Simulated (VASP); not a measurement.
# Mg17Al12 (I-43m) in VASP: single point with PBEsol

Aim: the single point of Mg17Al12 with PBEsol.

All numbers are computed with VASP 6.6.1; they aren't measurements. Logs are shortened: lines on timing, memory, paths and dates and some standing lists are left out, and cuts for length are marked.

**1. The cell of the first run**

It takes space group I-43m (No. 217, cubic). Conventional cell: a = 10.463 Å, b = 10.463 Å, c = 10.463 Å, α = 90.00°, β = 90.00°, γ = 90.00°. Mg (site symmetry -43m) has 4 Mg at 3.13 Å and 12 Al at 3.19 Å within 4.1 Å. Within 4.0 Å of Mg (site symmetry 3m) lie 7 Mg at 3.03 to 3.53 Å and 9 Al at 3.08 to 3.54 Å. Mg (site symmetry m) has 5 Al at 2.88 to 3.15 Å and 8 Mg at 3.03 to 3.53 Å within 3.8 Å. Within 3.6 Å of Al (site symmetry m) lie 3 Al at 2.69 to 2.75 Å and 9 Mg at 2.88 to 3.54 Å.

**2. Single point, PBEsol**

Input file INCAR:

```
PREC = Accurate ; ENCUT = 520
EDIFF = 1E-6 ; ISMEAR = -1
SIGMA = 0.05 ; LREAL = Auto
LASPH = T ; NELM = 60
ALGO = Normal ; ISIF = 2
LWAVE = F ; LCHARG = T
GGA = PS ; LELF = T
LVHAR = T ; NBANDS = 55
```

Input file KPOINTS:

```
Automatic mesh
0
Gamma
  6 6 6
```

Input file POSCAR:

```
Mg17Al12
1.0
   -5.2316860081      5.2316860081      5.2316860081
    5.2316860081     -5.2316860081      5.2316860081
    5.2316860081      5.2316860081     -5.2316860081
Mg Al
17 12
Direct
    0.0000000000      0.0000000000      0.0000000000
    0.6547453846      1.0000000000      1.0000000000
    0.0000000000      0.6547453846      0.0000000000
    0.0000000000      0.0000000000      0.6547453846
    0.3452546154      0.3452546154      0.3452546154
    0.3983635697      0.6840434885      0.0000000000
    0.7143200812      0.3159565115      0.3159565115
    0.3983635697      0.0000000000      0.6840434885
    0.6840434885      0.3983635697      0.0000000000
    0.0000000000      0.3983635697      0.6840434885
    0.3159565115      0.7143200812      0.3159565115
    0.3159565115      0.3159565115      0.7143200812
    0.0000000000      0.6840434885      0.3983635697
    0.6840434885      0.0000000000      0.3983635697
    0.6016364303      0.6016364303      0.2856799188
    0.2856799188      0.6016364303      0.6016364303
    0.6016364303      0.2856799188      0.6016364303
    0.3672093795      0.1856867769      0.0000000000
    0.1815226025      0.8143132231      0.8143132231
    0.3672093795      0.0000000000      0.1856867769
    0.1856867769      0.3672093795      0.0000000000
    0.0000000000      0.3672093795      0.1856867769
    0.8143132231      0.1815226025      0.8143132231
    0.8143132231      0.8143132231      0.1815226025
    0.0000000000      0.1856867769      0.3672093795
    0.1856867769      0.0000000000      0.3672093795
    0.6327906205      0.6327906205      0.8184773975
    0.8184773975      0.6327906205      0.6327906205
    0.6327906205      0.8184773975      0.6327906205
```

Potentials or basis: VASP PAW PBE potentials, release 64 (Mg, Al).

Started as:

```sh
$ cat potpaw_PBE.64/Mg/POTCAR potpaw_PBE.64/Al/POTCAR > POTCAR
$ mpirun -np 1 vasp_std > vasp.out
```

OUTCAR:

```text
PREC = Accurate
   ENCUT = 520
   EDIFF = 1E-6
   ISMEAR = -1
   LREAL = Auto
   LASPH = T
   NELM = 60
   ISIF = 2
   GGA = PS

 ion  position               nearest neighbor table
   1  0.000  0.000  0.000-   2 3.13   3 3.13   4 3.13   5 3.13  19 3.19  23 3.19  24 3.19  18 3.19
                            21 3.19  20 3.19  22 3.19  25 3.19  26 3.19  27 3.19  28 3.19  29 3.19
   2  0.655  0.000  0.000-   6 3.03   7 3.03   8 3.03  23 3.08  24 3.08  27 3.08  29 3.08  22 3.08
                            25 3.08   1 3.13   9 3.53  14 3.53  16 3.53
   3  0.000  0.655  0.000-   9 3.03  10 3.03  11 3.03  19 3.08  24 3.08  27 3.08  28 3.08  20 3.08
                            26 3.08   1 3.13   6 3.53  13 3.53  17 3.53
   4  0.000  0.000  0.655-  12 3.03  13 3.03  14 3.03  19 3.08  23 3.08  28 3.08  29 3.08  21 3.08
                            18 3.08   1 3.13  10 3.53   8 3.53  15 3.53
   5  0.345  0.345  0.345-  15 3.03  16 3.03  17 3.03  18 3.08  20 3.08  21 3.08  22 3.08  25 3.08
                            26 3.08   1 3.13   7 3.53  11 3.53  12 3.53
   6  0.398  0.684  0.000-  21 2.88  20 2.96  19 2.96   2 3.03  15 3.11  12 3.11  11 3.14  14 3.14
                            16 3.14  10 3.14  27 3.15  24 3.15   3 3.53
   7  0.714  0.316  0.316-  28 2.88  20 2.96  18 2.96   2 3.03  13 3.11  10 3.11  17 3.14   9 3.14
                            14 3.14  15 3.14  25 3.15  22 3.15   5 3.53
   8  0.398  0.000  0.684-  26 2.88  18 2.96  19 2.96   2 3.03  17 3.11  11 3.11  12 3.14  13 3.14
                             9 3.14  16 3.14  29 3.15  23 3.15   4 3.53
   9  0.684  0.398  0.000-  18 2.88  22 2.96  23 2.96   3 3.03  15 3.11  12 3.11   7 3.14  13 3.14
                            17 3.14   8 3.14  27 3.15  24 3.15   2 3.53
  10  0.000  0.398  0.684-  25 2.88  21 2.96  23 2.96   3 3.03  16 3.11   7 3.11  12 3.14  14 3.14
[... 25 lines left out ...]
  23  0.814  0.182  0.814-  29 2.69  22 2.75  21 2.75  17 2.88   9 2.96  10 2.96   2 3.08   4 3.08
                             8 3.15  14 3.15   1 3.19
  24  0.814  0.814  0.182-  27 2.69  26 2.75  25 2.75  15 2.88  13 2.96  14 2.96   2 3.08   3 3.08
                             6 3.15   9 3.15   1 3.19
  25  0.000  0.186  0.367-  22 2.69  24 2.75  26 2.75  10 2.88  14 2.96  12 2.96   2 3.08   5 3.08
                            16 3.15   7 3.15   1 3.19
  26  0.186  0.000  0.367-  20 2.69  24 2.75  25 2.75   8 2.88  13 2.96  12 2.96   3 3.08   5 3.08
                            17 3.15  11 3.15   1 3.19
  27  0.633  0.633  0.818-  24 2.69  28 2.75  29 2.75  12 2.88  17 2.96  16 2.96   2 3.08   3 3.08
                             6 3.15   9 3.15   1 3.19
  28  0.818  0.633  0.633-  19 2.69  27 2.75  29 2.75   7 2.88  17 2.96  15 2.96   3 3.08   4 3.08
                            13 3.15  10 3.15   1 3.19
  29  0.633  0.818  0.633-  23 2.69  27 2.75  28 2.75  11 2.88  16 2.96  15 2.96   2 3.08   4 3.08
                            14 3.15   8 3.15   1 3.19

  LATTYP: Found a body centered cubic cell.
 ALAT       =    10.4633720162

  Lattice vectors:

 A1 = (  -5.2316860081,   5.2316860081,   5.2316860081)
 A2 = (   5.2316860081,  -5.2316860081,   5.2316860081)
 A3 = (   5.2316860081,   5.2316860081,  -5.2316860081)

Analysis of symmetry for initial positions (statically):
[... 187 lines left out ...]
   IALGO  =     38    algorithm
   IMIX   =      4    mixing-type and parameters
     AMIX     =   0.40;   BMIX     =  1.00
     AMIX_MAG =   1.60;   BMIX_MAG =  1.00
  volume/ion in A,a.u.               =      19.75       133.29
  Fermi-wavevector in a.u.,A,eV,Ry     =   0.812417  1.535246  8.980143  0.660022
  Thomas-Fermi vector in A             =   1.921956
   LORBIT       =      0    0 simple, 1 ext, 2 COOP (PROOUT), +10 PAW based schemes
   GGA     = PS    functional components
   LHFCALC =     F    Hartree Fock is set to
   AEXX    =    0.0000 exact exchange contribution
   IVDW    =     0    specifies the selected vdW correction
   LEPSILON=     F    determine dielectric tensor
   LRPA    =     F    only Hartree local field effects (RPA)
 non-spin polarized calculation
  energy-cutoff  :      520.00
  volume of cell :      572.78
 maximum number of plane-waves:     15587
 NGX is ok and might be reduce to    70
   NGX = 33   NGY = 33   NGZ = 33

 number of electron      70.0000000 magnetization

 Free energy of the ion-electron system (eV)
  ---------------------------------------------------
  ext. energy  EPLUGINS =         0.00000000
  ---------------------------------------------------
  free energy    TOTEN  =       -78.91103999 eV

  energy without entropy =      -78.81736238  energy(sigma->0) =      -78.86420118

 E-fermi :   4.6044     XC(G=0):  -9.2375

 val. band max:        4.5961657813   @ k =   0.5000   0.0000   0.0000
 cond. band min:       4.6085449417   @ k =   0.1667   0.1667   0.0000
 fundamental gap:      0.0123791604
 Fermi energy:         4.6043626087

 k-point     1 :       0.0000    0.0000    0.0000
  band No.  band energies     occupation
      1      -4.3749      2.00000
      2      -2.6535      2.00000
      3      -2.6535      2.00000
      4      -2.6535      2.00000
      5      -1.6128      2.00000
      6      -1.6128      2.00000
[... 789 lines left out ...]
     46       7.3030      0.00000
     47       7.3030      0.00000
 [bands above 47 left out]

------------------------ aborting loop because EDIFF is reached ----------------------------------------

  FORCE on cell =-STRESS in cart. coord.  units (eV):
  Direction    XX          YY          ZZ          XY          YZ          ZX
  --------------------------------------------------------------------------------------
  -------------------------------------------------------------------------------------
  Total        0.0002677      0.0002677      0.0002677     -0.0000000      0.0000000     -0.0000000
  in kB        0.0007489      0.0007489      0.0007489     -0.0000000      0.0000000     -0.0000000
  external PRESSURE =       0.0007489 kB  Pullay stress =       0.0000000 kB

 VOLUME and BASIS-vectors are now :
 -----------------------------------------------------------------------------
  energy-cutoff  :      520.00
  volume of cell :      572.78
      direct lattice vectors                 reciprocal lattice vectors
    -5.231686008  5.231686008  5.231686008     0.000000000  0.095571485  0.095571485
     5.231686008 -5.231686008  5.231686008     0.095571485  0.000000000  0.095571485
     5.231686008  5.231686008 -5.231686008     0.095571485  0.095571485  0.000000000

 POSITION                                       TOTAL-FORCE (eV/Angst)
 -----------------------------------------------------------------------------------
      0.00000      0.00000      0.00000         0.000000     -0.000000     -0.000000
     -3.42542      3.42542      3.42542        -0.001812      0.001812      0.001812
      3.42542     -3.42542      3.42542         0.001812     -0.001812      0.001812
      3.42542      3.42542     -3.42542         0.001812      0.001812     -0.001812
      1.80626      1.80626      1.80626        -0.001812     -0.001812     -0.001812
      1.49459     -1.49459      5.66281        -0.000683      0.000683      0.002930
[... 21 lines left out ...]
      2.33911      4.28202      4.28202        -0.003875     -0.000400     -0.000400
      4.28202      2.33911      4.28202        -0.000400     -0.003875     -0.000400
 -----------------------------------------------------------------------------------
    total drift:                               -0.000000     -0.000000     -0.000000

  FREE ENERGIE OF THE ION-ELECTRON SYSTEM (eV)
  ---------------------------------------------------
  free  energy   TOTEN  =       -78.9110399892 eV

  energy  without entropy=      -78.8173623767  energy(sigma->0) =      -78.86420118
```

OSZICAR:

```text
N       E                     dE             d eps       ncg     rms          rms(c)
DAV:   1     0.809411020124E+02    0.80941E+02   -0.22511E+04  1760   0.975E+02
DAV:   2    -0.716549411977E+02   -0.15260E+03   -0.14306E+03  2062   0.119E+02
DAV:   3    -0.806161765059E+02   -0.89612E+01   -0.85902E+01  2232   0.239E+01
DAV:   4    -0.808299895541E+02   -0.21381E+00   -0.21262E+00  2145   0.404E+00
DAV:   5    -0.808347374690E+02   -0.47479E-02   -0.47465E-02  2125   0.741E-01    0.623E+00
DAV:   6    -0.792653210786E+02    0.15694E+01   -0.24399E+00  1988   0.378E+00    0.371E+00
DAV:   7    -0.789610760135E+02    0.30425E+00   -0.10525E+00  2130   0.241E+00    0.144E+00
DAV:   8    -0.789187084207E+02    0.42368E-01   -0.71184E-02  2125   0.821E-01    0.587E-01
DAV:   9    -0.789125546558E+02    0.61538E-02   -0.61340E-03  2073   0.242E-01    0.386E-01
DAV:  10    -0.789111418395E+02    0.14128E-02   -0.27066E-03  1973   0.133E-01    0.580E-02
DAV:  11    -0.789110443123E+02    0.97527E-04   -0.35907E-04  2016   0.583E-02    0.312E-02
DAV:  12    -0.789110404326E+02    0.38798E-05   -0.80890E-05  2140   0.228E-02    0.131E-02
DAV:  13    -0.789110407896E+02   -0.35709E-06   -0.13406E-05  2016   0.953E-03    0.240E-03
DAV:  14    -0.789110399892E+02    0.80041E-06   -0.11928E-06  1229   0.349E-03
   1 F= -.78911040E+02 E0= -.78864201E+02  d E =-.936776E-01
```

It took 15 min on 1 thread of AMD EPYC 7R13 (Zen 3), shared host; peak memory 0.81 GiB.

Results:

| Property | Result |
| --- | --- |
| Free energy | -78.9110 eV |
| Pressure | 0.0 GPa |
| Largest force | 0.004 eV/Å |
| Band gap on the k mesh | zero (bands 35 and 36 overlap by 1.17 eV) |

Forces on the atoms (eV/Å):
```
Mg   0.000  0.000  0.000
Mg  -0.002  0.002  0.002
Mg   0.002 -0.002  0.002
Mg   0.002  0.002 -0.002
Mg  -0.002 -0.002 -0.002
Mg  -0.001  0.001  0.003
Mg  -0.003  0.001  0.001
Mg  -0.001  0.003  0.001
Mg   0.001 -0.001  0.003
Mg   0.003 -0.001  0.001
Mg   0.001 -0.003  0.001
Mg   0.001  0.001 -0.003
Mg   0.003  0.001 -0.001
Mg   0.001  0.003 -0.001
Mg  -0.001 -0.001 -0.003
Mg  -0.003 -0.001 -0.001
Mg  -0.001 -0.003 -0.001
Al   0.000  0.000  0.004
Al  -0.004  0.000  0.000
Al   0.000  0.004  0.000
Al   0.000  0.000  0.004
Al   0.004  0.000  0.000
Al   0.000 -0.004  0.000
Al   0.000  0.000 -0.004
Al   0.004  0.000  0.000
Al   0.000  0.004  0.000
Al   0.000  0.000 -0.004
Al  -0.004  0.000  0.000
Al   0.000 -0.004  0.000
```

Caveat: the PAW data sets were made with another functional, which shifts forces and pressure a little.
